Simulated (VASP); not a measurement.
# Ta2F5 in VASP: single point with PBEsol

Aim: the single point of Ta2F5 with PBEsol.

All numbers are computed with VASP 6.6.1; they aren't measurements. Logs are shortened: lines on timing, memory, paths and dates and some standing lists are left out, and cuts for length are marked.

## 1. The cell of the first run

The cell holds a slab with vacuum, 14 atoms: a = 4.076 Å, b = 5.764 Å, c = 23.645 Å, α = 90.00°, β = 90.00°, γ = 90.00°.

## 2. Single point, PBEsol

INCAR reads:

```
SYSTEM = Ta2F5
PREC = Accurate ; ENCUT = 520
EDIFF = 1E-6 ; ISMEAR = 0
SIGMA = 0.1 ; LREAL = .FALSE.
LASPH = .TRUE. ; NELM = 100
ALGO = Normal ; ISIF = 2
LWAVE = .FALSE. ; LCHARG = .TRUE.
LDIPOL = .TRUE. ; IDIPOL = 3
DIPOL = 0.5 0.5 0.500 ; GGA = PS
LELF = .TRUE. ; LVHAR = .TRUE.
LVACPOTAV = .TRUE. ; NBANDS = 70
```

KPOINTS reads:

```
regular mesh
0
G
  9 6 1
  0 0 0
```

POSCAR reads:

```
Ta2F5
1.0
    4.0755138905      0.0000000000      0.0000000000
    0.0000000000      5.7636470176      0.0000000000
    0.0000000000      0.0000000000     23.6454705264
Ta F
4 10
Direct
    0.0000000000      0.5000000000      0.3171854834
    0.0000000000      0.0000000000      0.4390618278
    0.0000000000      0.5000000000      0.5609381722
    0.0000000000      0.0000000000      0.6828145166
    0.5000000000      0.5000000000      0.3171854834
    0.0000000000      0.2500000000      0.3781236556
    0.0000000000      0.7500000000      0.3781236556
    0.5000000000      0.0000000000      0.4390618278
    0.0000000000      0.7500000000      0.5000000000
    0.0000000000      0.2500000000      0.5000000000
    0.5000000000      0.5000000000      0.5609381722
    0.0000000000      0.2500000000      0.6218763444
    0.0000000000      0.7500000000      0.6218763444
    0.5000000000      0.0000000000      0.6828145166
```

Potentials or basis: VASP PAW PBE potentials, release 64 (Ta_pv, F).

Run with:

```
> cat potpaw_PBE.64/Ta_pv/POTCAR potpaw_PBE.64/F/POTCAR > POTCAR
> mpirun -np 1 vasp_std > vasp.out
```

OUTCAR:

```text
SYSTEM = Ta2F5
   PREC = Accurate
   ENCUT = 520
   EDIFF = 1E-6
   ISMEAR = 0
   LREAL = .FALSE.
   LASPH = .TRUE.
   NELM = 100
   ISIF = 2
   GGA = PS

 ion  position               nearest neighbor table
   1  0.000  0.500  0.317-   5 2.04   5 2.04   7 2.04   6 2.04
   2  0.000  0.000  0.439-   8 2.04   8 2.04  10 2.04   9 2.04   6 2.04   7 2.04
   3  0.000  0.500  0.561-  11 2.04  11 2.04   9 2.04  10 2.04  13 2.04  12 2.04
   4  0.000  0.000  0.683-  14 2.04  14 2.04  12 2.04  13 2.04
   5  0.500  0.500  0.317-   1 2.04   1 2.04
   6  0.000  0.250  0.378-   1 2.04   2 2.04
   7  0.000  0.750  0.378-   1 2.04   2 2.04
   8  0.500  0.000  0.439-   2 2.04   2 2.04
   9  0.000  0.750  0.500-   2 2.04   3 2.04
  10  0.000  0.250  0.500-   2 2.04   3 2.04
  11  0.500  0.500  0.561-   3 2.04   3 2.04
  12  0.000  0.250  0.622-   4 2.04   3 2.04
  13  0.000  0.750  0.622-   4 2.04   3 2.04
  14  0.500  0.000  0.683-   4 2.04   4 2.04

  LATTYP: Found a simple orthorhombic cell.
 ALAT       =     4.0755138905
 B/A-ratio  =     1.4142135624
 C/A-ratio  =     5.8018377956

  Lattice vectors:

 A1 = (   4.0755138905,   0.0000000000,   0.0000000000)
 A2 = (   0.0000000000,   5.7636470176,   0.0000000000)
 A3 = (   0.0000000000,   0.0000000000,  23.6454705264)

Analysis of symmetry for initial positions (statically):
=====================================================================
 Subroutine PRICEL returns:
 Original cell was already a primitive cell.

 Routine SETGRP: Setting up the symmetry group for a
 simple orthorhombic supercell.

 Subroutine GETGRP returns: Found  8 space group operations
 (whereof  4 operations were pure point group operations)
 out of a pool of  8 trial point group operations.

The static configuration has the point symmetry C_2v.
 The point group associated with its full space group is D_2h.

Analysis of symmetry for dynamics (positions and initial velocities):
=====================================================================
 Subroutine PRICEL returns:
 Original cell was already a primitive cell.

 Routine SETGRP: Setting up the symmetry group for a
 simple orthorhombic supercell.

 Subroutine GETGRP returns: Found  8 space group operations
 (whereof  4 operations were pure point group operations)
 out of a pool of  8 trial point group operations.

The dynamic configuration has the point symmetry C_2v.
 The point group associated with its full space group is D_2h.

 Subroutine INISYM returns: Found  8 space group operations
 (whereof  4 operations are pure point group operations),
 and found     1 'primitive' translations

----------------------------------------------------------------------------------------

                                     Primitive cell

  volume of cell :     555.4279

  direct lattice vectors                    reciprocal lattice vectors
     4.075513890  0.000000000  0.000000000     0.245367830  0.000000000  0.000000000
     0.000000000  5.763647018  0.000000000     0.000000000  0.173501257  0.000000000
     0.000000000  0.000000000 23.645470526     0.000000000  0.000000000  0.042291398

  length of vectors
     4.075513890  5.763647018 23.645470526     0.245367830  0.173501257  0.042291398

  position of ions in fractional coordinates (direct lattice)
     0.000000000  0.500000000  0.317185483
     0.000000000  0.000000000  0.439061828
     0.000000000  0.500000000  0.560938172
     0.000000000  0.000000000  0.682814517
     0.500000000  0.500000000  0.317185483
     0.000000000  0.250000000  0.378123656
     0.000000000  0.750000000  0.378123656
     0.500000000  0.000000000  0.439061828
     0.000000000  0.750000000  0.500000000
     0.000000000  0.250000000  0.500000000
     0.500000000  0.500000000  0.560938172
     0.000000000  0.250000000  0.621876344
     0.000000000  0.750000000  0.621876344
     0.500000000  0.000000000  0.682814517

  ion indices of the primitive-cell ions
   primitive index   ion index
                 1           1
                 2           2
                 3           3
                 4           4
                 5           5
                 6           6
                 7           7
                 8           8
                 9           9
                10          10
                11          11
                12          12
                13          13
                14          14

----------------------------------------------------------------------------------------

 KPOINTS: regular mesh

Automatic generation of k-mesh.
 Grid dimensions read from file:
 generate k-points for:    9    6    1

 Generating k-lattice:

  Cartesian coordinates                     Fractional coordinates (reciprocal lattice)
     0.027263092  0.000000000  0.000000000     0.111111111  0.000000000  0.000000000
     0.000000000  0.028916876  0.000000000     0.000000000  0.166666667  0.000000000
     0.000000000  0.000000000  0.042291398     0.000000000  0.000000000  1.000000000

  Length of vectors
     0.027263092  0.028916876  0.042291398

  Shift w.r.t. Gamma in fractional coordinates (k-lattice)
     0.000000000  0.000000000  0.000000000

 Subroutine IBZKPT returns following result:
 ===========================================

 Found     20 irreducible k-points:

 Following reciprocal coordinates:
            Coordinates               Weight
  0.000000  0.000000  0.000000      1.000000
  0.111111  0.000000  0.000000      2.000000
  0.222222  0.000000  0.000000      2.000000
  0.333333  0.000000  0.000000      2.000000
  0.444444  0.000000  0.000000      2.000000
  0.000000  0.166667  0.000000      2.000000
[... 12 lines left out ...]
  0.333333  0.500000  0.000000      2.000000
  0.444444  0.500000  0.000000      2.000000
   k-points           NKPTS =     20   k-points in BZ     NKDIM =     20   number of bands    NBANDS=     70
   number of dos      NEDOS =    301   number of ions     NIONS =     14
   total plane-waves  NPLWV = 259200
   dimension x,y,z NGX =    30 NGY =   48 NGZ =  180
   dimension x,y,z NGXF=    60 NGYF=   96 NGZF=  360
   ions per type =               4  10
   NGX,Y,Z   is equivalent  to a cutoff of  12.24, 13.85, 12.66 a.u.
   NGXF,Y,Z  is equivalent  to a cutoff of  24.47, 27.69, 25.31 a.u.
 SYSTEM =  Ta2F5
   PREC   = accura    normal or accurate (medium, high low for compatibility)
   ISTART =      0    job   : 0-new  1-cont  2-samecut
   ICHARG =      2    charge: 1-file 2-atom 10-const
   ISPIN  =      1    spin polarized calculation?
   LNONCOLLINEAR =      F non collinear calculations
   LSORBIT =      F    spin-orbit coupling
   LASPH  =      T    aspherical Exc in radial PAW
   ENCUT  =  520.0 eV  38.22 Ry    6.18 a.u.   7.58 10.72 43.96*2*pi/ulx,y,z
   NELM   =    100;   NELMIN=  2; NELMDL= -5     # of ELM steps
   EDIFF  = 0.1E-05   stopping-criterion for ELM
   LREAL  =      F    real-space projection
   EDIFFG = 0.1E-04   stopping-criterion for IOM
   NSW    =      0    number of steps for IOM
   IBRION =     -1    ionic relax: 0-MD 1-quasi-New 2-CG
   NFREE  =      0    steps in history (QN), initial steepest desc. (CG)
   ISIF   =      2    stress and relaxation
   ISYM   =      2    0-nonsym 1-usesym 2-fastsym
   POTIM  = 0.5000    time-step for ionic-motion
   TEBEG  =    0.0;   TEEND  =   0.0 temperature during run
   PSTRESS=    0.0 pullay stress
   NELECT =     114.0000    total number of electrons
   NUPDOWN=      -1.0000    fix difference up-down
   EMIN   =  10.00;   EMAX   =-10.00  energy-range for DOS
   EFERMI =   0.00;   METHOD = LEGACY
   ISMEAR =     0;   SIGMA  =   0.10  broadening in eV -4-tet -1-fermi 0-gaus
   EFERMI_NEDOS =   21; number of points for ismear=-14 and -15
   IALGO  =     38    algorithm
   IMIX   =      4    mixing-type and parameters
     AMIX     =   0.40;   BMIX     =  1.00
     AMIX_MAG =   1.60;   BMIX_MAG =  1.00
  volume/ion in A,a.u.               =      39.67       267.73
  Fermi-wavevector in a.u.,A,eV,Ry     =   0.965681  1.824873 12.687985  0.932541
  Thomas-Fermi vector in A             =   2.095419
   LORBIT       =      0    0 simple, 1 ext, 2 COOP (PROOUT), +10 PAW based schemes
   GGA     = PS    functional components
   LHFCALC =     F    Hartree Fock is set to
   AEXX    =    0.0000 exact exchange contribution
   IVDW    =     0    specifies the selected vdW correction
   LEPSILON=     F    determine dielectric tensor
   LRPA    =     F    only Hartree local field effects (RPA)
 non-spin polarized calculation
 Gauss-broadening in eV      SIGMA  =   0.10
  energy-cutoff  :      520.00
  volume of cell :      555.43
 maximum number of plane-waves:     15005
   NGX = 15   NGY = 21   NGZ = 87

 dipolmoment           0.000000      0.000000     -0.000000 electrons x Angstroem

 number of electron     113.9999968 magnetization

 dipolmoment           0.000000      0.000000      0.000000 electrons x Angstroem

 Free energy of the ion-electron system (eV)
  ---------------------------------------------------
  ext. energy  EPLUGINS =         0.00000000
  ---------------------------------------------------
  free energy    TOTEN  =       -93.30065604 eV

  energy without entropy =      -93.19730026  energy(sigma->0) =      -93.24897815

 E-fermi :  -0.8179     XC(G=0):  -4.6581

 val. band max:       -0.8186594959   @ k =   0.2222   0.1667   0.0000
 cond. band min:      -0.8145699729   @ k =   0.2222   0.5000   0.0000
 fundamental gap:      0.0040895229
 Fermi energy:        -0.8178675276

 k-point     1 :       0.0000    0.0000    0.0000
  band No.  band energies     occupation
      1     -37.9113      2.00000
      2     -37.9082      2.00000
      3     -37.8204      2.00000
      4     -37.8175      2.00000
      5     -37.8132      2.00000
      6     -37.8103      2.00000
[... 61 lines left out ...]
     68       0.1167      0.00000
     69       0.2052      0.00000

 k-point     2 :       0.1111    0.0000    0.0000
  band No.  band energies     occupation
      1     -37.9110      2.00000
      2     -37.9079      2.00000
      3     -37.8358      2.00000
      4     -37.8328      2.00000
      5     -37.8200      2.00000
      6     -37.8172      2.00000
[... 61 lines left out ...]
     68       0.2209      0.00000
     69       0.2427      0.00000

 k-point     3 :       0.2222    0.0000    0.0000
  band No.  band energies     occupation
      1     -37.9100      2.00000
      2     -37.9069      2.00000
      3     -37.8918      2.00000
      4     -37.8887      2.00000
      5     -37.8191      2.00000
      6     -37.8163      2.00000
[... 1213 lines left out ...]
     68       0.1100      0.00000
     69       1.8860      0.00000

 k-point    20 :       0.4444    0.5000    0.0000
  band No.  band energies     occupation
      1     -37.9919      2.00000
      2     -37.9919      2.00000
      3     -37.9086      2.00000
      4     -37.9086      2.00000
      5     -37.8148      2.00000
      6     -37.8148      2.00000
[... 61 lines left out ...]
     68       0.3286      0.00000
     69       2.2678      0.00000
 [bands above 69 left out]

------------------------ aborting loop because EDIFF is reached ----------------------------------------

  FORCE on cell =-STRESS in cart. coord.  units (eV):
  Direction    XX          YY          ZZ          XY          YZ          ZX
  --------------------------------------------------------------------------------------
  -------------------------------------------------------------------------------------
  Total       -6.0471367     -0.9687675      0.4399964      0.0000000      0.0000000      0.0000000
  in kB      -17.4434608     -2.7944890      1.2692055      0.0000000      0.0000000      0.0000000
  external PRESSURE =      -6.3229148 kB  Pullay stress =       0.0000000 kB

 VOLUME and BASIS-vectors are now :
 -----------------------------------------------------------------------------
  energy-cutoff  :      520.00
  volume of cell :      555.43
      direct lattice vectors                 reciprocal lattice vectors
     4.075513890  0.000000000  0.000000000     0.245367830  0.000000000  0.000000000
     0.000000000  5.763647018  0.000000000     0.000000000  0.173501257  0.000000000
     0.000000000  0.000000000 23.645470526     0.000000000  0.000000000  0.042291398

 POSITION                                       TOTAL-FORCE (eV/Angst)
 -----------------------------------------------------------------------------------
      0.00000      2.88182      7.50000         0.000000      0.000000     -0.459472
      0.00000      0.00000     10.38182         0.000000      0.000000     -0.728209
      0.00000      2.88182     13.26365         0.000000      0.000000      0.728209
      0.00000      0.00000     16.14547         0.000000      0.000000      0.459472
      2.03776      2.88182      7.50000         0.000000      0.000000      0.058780
      0.00000      1.44091      8.94091         0.000000     -0.430933      0.382501
      0.00000      4.32274      8.94091         0.000000      0.430933      0.382501
      2.03776      0.00000     10.38182         0.000000      0.000000      0.072506
      0.00000      4.32274     11.82274         0.000000     -0.000000      0.000000
      0.00000      1.44091     11.82274         0.000000     -0.000000      0.000000
      2.03776      2.88182     13.26365         0.000000      0.000000     -0.072506
      0.00000      1.44091     14.70456         0.000000      0.430933     -0.382501
      0.00000      4.32274     14.70456         0.000000     -0.430933     -0.382501
      2.03776      0.00000     16.14547         0.000000      0.000000     -0.058780
 -----------------------------------------------------------------------------------
    total drift:                                0.000000      0.000000      0.000000

  FREE ENERGIE OF THE ION-ELECTRON SYSTEM (eV)
  ---------------------------------------------------
  free  energy   TOTEN  =       -93.3006560438 eV

  energy  without entropy=      -93.1973002568  energy(sigma->0) =      -93.24897815

 vacuum level on the upper side and lower side of the slab         3.357         3.357
```

Wall time 30 min (1 thread of AMD EPYC 7R13 (Zen 3), shared host); peak memory 0.85 GiB.

Results:

* Free energy: -93.3007 eV
* Largest force: 0.728 eV/Å
* Band gap on the k mesh: zero (band 57 reaches -0.39 eV, above the bottom of band 58 at -1.31 eV)

Forces in eV/Å, atoms in the order of the input:
```
Ta   0.000  0.000 -0.459
Ta   0.000  0.000 -0.728
Ta   0.000  0.000  0.728
Ta   0.000  0.000  0.459
F    0.000  0.000  0.059
F    0.000 -0.431  0.383
F    0.000  0.431  0.383
F    0.000  0.000  0.073
F    0.000  0.000  0.000
F    0.000  0.000  0.000
F    0.000  0.000 -0.073
F    0.000  0.431 -0.383
F    0.000 -0.431 -0.383
F    0.000  0.000 -0.059
```

Levels at points of the mesh, in eV from the Fermi level:
```
           k point  band 55  band 56  band 57  band 58  band 59  band 60  band 61  band 62
(0.00, 0.00, 0.00)    -0.85    -0.70    -0.62    -0.49    -0.47    -0.31    -0.07    -0.06
(0.00, 0.50, 0.00)    -0.47    -0.47    -0.12    -0.12    -0.09    -0.09     0.13     0.13
```

Caveat: the PAW data sets were made with another functional, which shifts forces and pressure a little; spin-orbit coupling is left out, which moves the levels of the heavy elements.
